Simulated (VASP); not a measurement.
# LuSb (Fm-3m) in VASP: notebook

The runs below take LuSb through single point, with PBEsol.

Program: VASP 6.6.1. These are calculated values, not measurements. Logs are shortened: lines on timing, memory, paths and dates and some standing lists are left out, and cuts for length are marked.

## (1) The crystal as given

It takes space group Fm-3m (No. 225, cubic). Conventional cell: a = 5.997 Å, b = 5.997 Å, c = 5.997 Å, α = 90.00°, β = 90.00°, γ = 90.00°. Lu (site symmetry m-3m) is surrounded by 6 Sb at 3.00 Å. Around Sb (site symmetry m-3m) lie 6 Lu at 3.00 Å.

The cell is a database's computed one.

## (2) Single point, PBEsol

Contents of INCAR:

```
PREC = Accurate ; ENCUT = 520
EDIFF = 1E-7 ; ISMEAR = 1
SIGMA = 0.05 ; LREAL = F
LASPH = T ; NELM = 60
ALGO = Normal ; ISIF = 2
LWAVE = F ; LCHARG = F
GGA = PS ; NBANDS = 22
```

Contents of KPOINTS:

```
regular mesh
0
Gamma
  7 7 7
```

Contents of POSCAR:

```
LuSb
1.0
    0.0000000000      2.9982539240      2.9982539240
    2.9982539240      0.0000000000      2.9982539240
    2.9982539240      2.9982539240      0.0000000000
Lu Sb
1 1
Direct
    0.0000000000      0.0000000000      0.0000000000
    0.5000000000      0.5000000000      0.5000000000
```

Potentials or basis: VASP PAW PBE potentials, release 64 (Lu, Sb).

Launch:

```bash
$ cat potpaw_PBE.64/Lu/POTCAR potpaw_PBE.64/Sb/POTCAR > POTCAR
$ mpirun -np 1 vasp_std > vasp.out
```

OUTCAR:

```text
PREC = Accurate
   ENCUT = 520
   EDIFF = 1E-7
   ISMEAR = 1
   LREAL = F
   LASPH = T
   NELM = 60
   ISIF = 2
   GGA = PS

 ion  position               nearest neighbor table
   1  0.000  0.000  0.000-   2 3.00   2 3.00   2 3.00   2 3.00   2 3.00   2 3.00
   2  0.500  0.500  0.500-   1 3.00   1 3.00   1 3.00   1 3.00   1 3.00   1 3.00

  LATTYP: Found a face centered cubic cell.
 ALAT       =     5.9965078480

  Lattice vectors:

 A1 = (   0.0000000000,   2.9982539240,   2.9982539240)
 A2 = (   2.9982539240,   0.0000000000,   2.9982539240)
 A3 = (   2.9982539240,   2.9982539240,   0.0000000000)

Analysis of symmetry for initial positions (statically):
=====================================================================
 Subroutine PRICEL returns:
 Original cell was already a primitive cell.

 Routine SETGRP: Setting up the symmetry group for a
 face centered cubic supercell.

 Subroutine GETGRP returns: Found 48 space group operations
 (whereof 48 operations were pure point group operations)
 out of a pool of 48 trial point group operations.

The static configuration has the point symmetry O_h .

Analysis of symmetry for dynamics (positions and initial velocities):
=====================================================================
 Subroutine PRICEL returns:
 Original cell was already a primitive cell.

 Routine SETGRP: Setting up the symmetry group for a
 face centered cubic supercell.

 Subroutine GETGRP returns: Found 48 space group operations
 (whereof 48 operations were pure point group operations)
 out of a pool of 48 trial point group operations.

The dynamic configuration has the point symmetry O_h .

 Subroutine INISYM returns: Found 48 space group operations
 (whereof 48 operations are pure point group operations),
 and found     1 'primitive' translations

----------------------------------------------------------------------------------------

                                     Primitive cell

  volume of cell :      53.9058

  direct lattice vectors                    reciprocal lattice vectors
     0.000000000  2.998253924  2.998253924    -0.166763727  0.166763727  0.166763727
     2.998253924  0.000000000  2.998253924     0.166763727 -0.166763727  0.166763727
     2.998253924  2.998253924  0.000000000     0.166763727  0.166763727 -0.166763727

  length of vectors
     4.240171363  4.240171363  4.240171363     0.288843249  0.288843249  0.288843249

  position of ions in fractional coordinates (direct lattice)
     0.000000000  0.000000000  0.000000000
     0.500000000  0.500000000  0.500000000

  ion indices of the primitive-cell ions
   primitive index   ion index
                 1           1
                 2           2

----------------------------------------------------------------------------------------

 KPOINTS: regular mesh

Automatic generation of k-mesh.
 Grid dimensions read from file:
 generate k-points for:    7    7    7

 Generating k-lattice:

  Cartesian coordinates                     Fractional coordinates (reciprocal lattice)
    -0.023823390  0.023823390  0.023823390     0.142857143  0.000000000  0.000000000
     0.023823390 -0.023823390  0.023823390     0.000000000  0.142857143  0.000000000
     0.023823390  0.023823390 -0.023823390     0.000000000  0.000000000  0.142857143

  Length of vectors
     0.041263321  0.041263321  0.041263321

  Shift w.r.t. Gamma in fractional coordinates (k-lattice)
     0.000000000  0.000000000  0.000000000

 Subroutine IBZKPT returns following result:
 ===========================================

 Found     20 irreducible k-points:

 Following reciprocal coordinates:
            Coordinates               Weight
  0.000000  0.000000  0.000000      1.000000
  0.142857  0.000000  0.000000      8.000000
  0.285714  0.000000  0.000000      8.000000
  0.428571  0.000000  0.000000      8.000000
  0.142857  0.142857  0.000000      6.000000
  0.285714  0.142857  0.000000     24.000000
[... 12 lines left out ...]
 -0.428571  0.428571  0.142857     24.000000
 -0.285714  0.428571  0.142857     24.000000
   k-points           NKPTS =     20   k-points in BZ     NKDIM =     20   number of bands    NBANDS=     22
   number of dos      NEDOS =    301   number of ions     NIONS =      2
   total plane-waves  NPLWV =  32768
   dimension x,y,z NGX =    32 NGY =   32 NGZ =   32
   dimension x,y,z NGXF=    64 NGYF=   64 NGZF=   64
   ions per type =               1   1
   NGX,Y,Z   is equivalent  to a cutoff of  12.55, 12.55, 12.55 a.u.
   NGXF,Y,Z  is equivalent  to a cutoff of  25.09, 25.09, 25.09 a.u.
 SYSTEM =  unknown system
   PREC   = accura    normal or accurate (medium, high low for compatibility)
   ISTART =      0    job   : 0-new  1-cont  2-samecut
   ICHARG =      2    charge: 1-file 2-atom 10-const
   ISPIN  =      1    spin polarized calculation?
   LNONCOLLINEAR =      F non collinear calculations
   LSORBIT =      F    spin-orbit coupling
   LASPH  =      T    aspherical Exc in radial PAW
   ENCUT  =  520.0 eV  38.22 Ry    6.18 a.u.   7.88  7.88  7.88*2*pi/ulx,y,z
   NELM   =     60;   NELMIN=  2; NELMDL= -5     # of ELM steps
   EDIFF  = 0.1E-06   stopping-criterion for ELM
   LREAL  =      F    real-space projection
   EDIFFG = 0.1E-05   stopping-criterion for IOM
   NSW    =      0    number of steps for IOM
   IBRION =     -1    ionic relax: 0-MD 1-quasi-New 2-CG
   NFREE  =      0    steps in history (QN), initial steepest desc. (CG)
   ISIF   =      2    stress and relaxation
   ISYM   =      2    0-nonsym 1-usesym 2-fastsym
   POTIM  = 0.5000    time-step for ionic-motion
   TEBEG  =    0.0;   TEEND  =   0.0 temperature during run
   PSTRESS=    0.0 pullay stress
   NELECT =      30.0000    total number of electrons
   NUPDOWN=      -1.0000    fix difference up-down
   EMIN   =  10.00;   EMAX   =-10.00  energy-range for DOS
   EFERMI =   0.00;   METHOD = LEGACY
   ISMEAR =     1;   SIGMA  =   0.05  broadening in eV -4-tet -1-fermi 0-gaus
   EFERMI_NEDOS =   21; number of points for ismear=-14 and -15
   IALGO  =     38    algorithm
   IMIX   =      4    mixing-type and parameters
     AMIX     =   0.40;   BMIX     =  1.00
     AMIX_MAG =   1.60;   BMIX_MAG =  1.00
  volume/ion in A,a.u.               =      26.95       181.89
  Fermi-wavevector in a.u.,A,eV,Ry     =   1.346595  2.544695 24.671673  1.813317
  Thomas-Fermi vector in A             =   2.474414
   LORBIT       =      0    0 simple, 1 ext, 2 COOP (PROOUT), +10 PAW based schemes
   GGA     = PS    functional components
   LHFCALC =     F    Hartree Fock is set to
   AEXX    =    0.0000 exact exchange contribution
   IVDW    =     0    specifies the selected vdW correction
   LEPSILON=     F    determine dielectric tensor
   LRPA    =     F    only Hartree local field effects (RPA)
 non-spin polarized calculation
 Methfessel and Paxton  Order N= 1 SIGMA  =   0.05
  energy-cutoff  :      520.00
  volume of cell :       53.91
 maximum number of plane-waves:      1468
   NGX = 15   NGY = 15   NGZ = 15

 number of electron      30.0000000 magnetization

 Free energy of the ion-electron system (eV)
  ---------------------------------------------------
  ext. energy  EPLUGINS =         0.00000000
  ---------------------------------------------------
  free energy    TOTEN  =       -11.54162567 eV

  energy without entropy =      -11.54115033  energy(sigma->0) =      -11.54146722

 E-fermi :   4.9994     XC(G=0): -10.6071

 val. band max:        4.9876781406   @ k =   0.1429   0.1429   0.0000
 cond. band min:       5.0262978700   @ k =   0.2857   0.2857   0.0000
 fundamental gap:      0.0386197294
 Fermi energy:         4.9994332530

 k-point     1 :       0.0000    0.0000    0.0000
  band No.  band energies     occupation
      1     -51.3583      2.00000
      2     -22.0123      2.00000
      3     -22.0123      2.00000
      4     -22.0123      2.00000
      5      -5.4702      2.00000
      6      -0.0938      2.00000
[... 14 lines left out ...]
     21       9.0592      0.00000
     22      11.8271      0.00000

 k-point     2 :       0.1429    0.0000    0.0000
  band No.  band energies     occupation
      1     -51.3581      2.00000
      2     -22.0263      2.00000
      3     -22.0129      2.00000
      4     -22.0128      2.00000
      5      -5.2196      2.00000
      6      -0.0969      2.00000
[... 14 lines left out ...]
     21      10.5109      0.00000
     22      12.5228      0.00000

 k-point     3 :       0.2857    0.0000    0.0000
  band No.  band energies     occupation
      1     -51.3574      2.00000
      2     -22.0576      2.00000
      3     -22.0142      2.00000
      4     -22.0142      2.00000
      5      -4.5391      2.00000
      6      -0.1018      2.00000
[... 14 lines left out ...]
     21      11.0313      0.00000
     22      13.5539      0.00000

 k-point     4 :       0.4286    0.0000    0.0000
  band No.  band energies     occupation
      1     -51.3569      2.00000
      2     -22.0824      2.00000
      3     -22.0152      2.00000
      4     -22.0152      2.00000
      5      -3.7554      2.00000
      6      -0.0844      2.00000
[... 14 lines left out ...]
     21      11.3093      0.00000
     22      13.1345      0.00000

 k-point     5 :       0.1429    0.1429    0.0000
  band No.  band energies     occupation
      1     -51.3580      2.00000
      2     -22.0234      2.00000
      3     -22.0170      2.00000
      4     -22.0170      2.00000
      5      -5.1482      2.00000
      6      -0.0894      2.00000
[... 14 lines left out ...]
     21      11.4926      0.00000
     22      12.7847      0.00000

 k-point     6 :       0.2857    0.1429    0.0000
  band No.  band energies     occupation
      1     -51.3574      2.00000
      2     -22.0470      2.00000
      3     -22.0205      2.00000
      4     -22.0179      2.00000
      5      -4.6472      2.00000
      6      -0.0930      2.00000
[... 14 lines left out ...]
     21      11.7186      0.00000
     22      13.4687      0.00000

 k-point     7 :       0.4286    0.1429    0.0000
  band No.  band energies     occupation
      1     -51.3569      2.00000
      2     -22.0727      2.00000
      3     -22.0215      2.00000
      4     -22.0208      2.00000
      5      -3.9312      2.00000
      6      -0.0882      2.00000
[... 224 lines left out ...]
      6      -0.0831      2.00000
[... 14 lines left out ...]
     21      10.9840      0.00000
     22      15.1310      0.00000

 k-point    17 :       0.4286    0.2857    0.1429
  band No.  band energies     occupation
      1     -51.3569      2.00000
      2     -22.0587      2.00000
      3     -22.0336      2.00000
      4     -22.0195      2.00000
      5      -4.1633      2.00000
      6      -0.0836      2.00000
[... 14 lines left out ...]
     21      11.1821      0.00000
     22      13.2966      0.00000

 k-point    18 :      -0.4286    0.2857    0.1429
  band No.  band energies     occupation
      1     -51.3565      2.00000
      2     -22.0694      2.00000
      3     -22.0397      2.00000
      4     -22.0237      2.00000
      5      -3.6869      2.00000
      6      -0.0816      2.00000
[... 14 lines left out ...]
     21      11.2870      0.00000
     22      13.5564      0.00000

 k-point    19 :      -0.4286    0.4286    0.1429
  band No.  band energies     occupation
      1     -51.3563      2.00000
      2     -22.0665      2.00000
      3     -22.0430      2.00000
      4     -22.0342      2.00000
      5      -3.7563      2.00000
      6      -0.0805      2.00000
[... 14 lines left out ...]
     21      11.0751      0.00000
     22      14.3745      0.00000

 k-point    20 :      -0.2857    0.4286    0.1429
  band No.  band energies     occupation
      1     -51.3563      2.00000
      2     -22.0581      2.00000
      3     -22.0556      2.00000
      4     -22.0318      2.00000
      5      -3.6140      2.00000
      6      -0.0814      2.00000
[... 14 lines left out ...]
     21      12.1695      0.00000
     22      13.9415      0.00000

------------------------ aborting loop because EDIFF is reached ----------------------------------------

  FORCE on cell =-STRESS in cart. coord.  units (eV):
  Direction    XX          YY          ZZ          XY          YZ          ZX
  --------------------------------------------------------------------------------------
  -------------------------------------------------------------------------------------
  Total        0.1276742      0.1276742      0.1276742      0.0000000     -0.0000000      0.0000000
  in kB        3.7947104      3.7947104      3.7947104      0.0000000     -0.0000000      0.0000000
  external PRESSURE =       3.7947104 kB  Pullay stress =       0.0000000 kB

 VOLUME and BASIS-vectors are now :
 -----------------------------------------------------------------------------
  energy-cutoff  :      520.00
  volume of cell :       53.91
      direct lattice vectors                 reciprocal lattice vectors
     0.000000000  2.998253924  2.998253924    -0.166763727  0.166763727  0.166763727
     2.998253924  0.000000000  2.998253924     0.166763727 -0.166763727  0.166763727
     2.998253924  2.998253924  0.000000000     0.166763727  0.166763727 -0.166763727

 POSITION                                       TOTAL-FORCE (eV/Angst)
 -----------------------------------------------------------------------------------
      0.00000      0.00000      0.00000         0.000000      0.000000      0.000000
      2.99825      2.99825      2.99825        -0.000000     -0.000000     -0.000000
 -----------------------------------------------------------------------------------
    total drift:                                0.000000     -0.000000     -0.000000

  FREE ENERGIE OF THE ION-ELECTRON SYSTEM (eV)
  ---------------------------------------------------
  free  energy   TOTEN  =       -11.5416256662 eV

  energy  without entropy=      -11.5411503269  energy(sigma->0) =      -11.54146722
```

Wall time 12 s (1 thread of AMD EPYC 9R45 (Zen 5), shared host); peak memory 0.16 GiB.

What came out:

```
Free energy            : -11.5416 eV
Pressure               : 0.4 GPa
Band gap on the k mesh : none (metal or under the smearing width)
```

Caveat: the PAW data sets were made with another functional, which shifts forces and pressure a little. The run has no spin-orbit coupling, so splittings on Lu, Sb are missing.

## (3) Single point, PBEsol

This run uses another cell than the first one, of 28.08 Å³/atom, 1.042 times its volume.

Contents of INCAR:

```
SYSTEM = LuSb
ALGO = Normal
EDIFF = 1E-7
ENCUT = 520
GGA = PS
ISIF = 2
ISMEAR = 1
LASPH = .TRUE.
LCHARG = .FALSE.
LREAL = .FALSE.
LWAVE = .FALSE.
NBANDS = 22
NELM = 60
PREC = Accurate
SIGMA = 0.05
```

Contents of KPOINTS:

```
k-points
0
G
  7 7 7
  0 0 0
```

Contents of POSCAR:

```
LuSb
1.0
    0.0000000000      3.0393310000      3.0393310000
    3.0393310000      0.0000000000      3.0393310000
    3.0393310000      3.0393310000      0.0000000000
Lu Sb
1 1
Direct
    0.0000000000      0.0000000000      0.0000000000
    0.5000000000      0.5000000000      0.5000000000
```

Potentials or basis: VASP PAW PBE potentials, release 64 (Lu, Sb).

Launch:

```bash
$ cat potpaw_PBE.64/Lu/POTCAR potpaw_PBE.64/Sb/POTCAR > POTCAR
$ mpirun -np 1 vasp_std > vasp.out
```

Run time: 12 s. Hardware: 1 thread of AMD EPYC 9R45 (Zen 5), shared host; peak memory 0.17 GiB.

Results (log left out):

* Free energy: -11.5289 eV
* Pressure: -2.2 GPa
* Band gap on the k mesh: none (metal or under the smearing width)

Levels at points of the mesh, in eV from the Fermi level:
| k point | band 12 | band 13 | band 14 | band 15 | band 16 | band 17 | band 18 | band 19 |
| --- | --- | --- | --- | --- | --- | --- | --- | --- |
| (0.00, 0.00, 0.00) | -5.14 | 0.97 | 0.97 | 0.97 | 1.30 | 1.30 | 1.30 | 2.04 |

Caveat: the PAW data sets were made with another functional, which shifts forces and pressure a little. The run has no spin-orbit coupling, so splittings on Lu, Sb are missing.

(Part 1 of 2 ends here.)
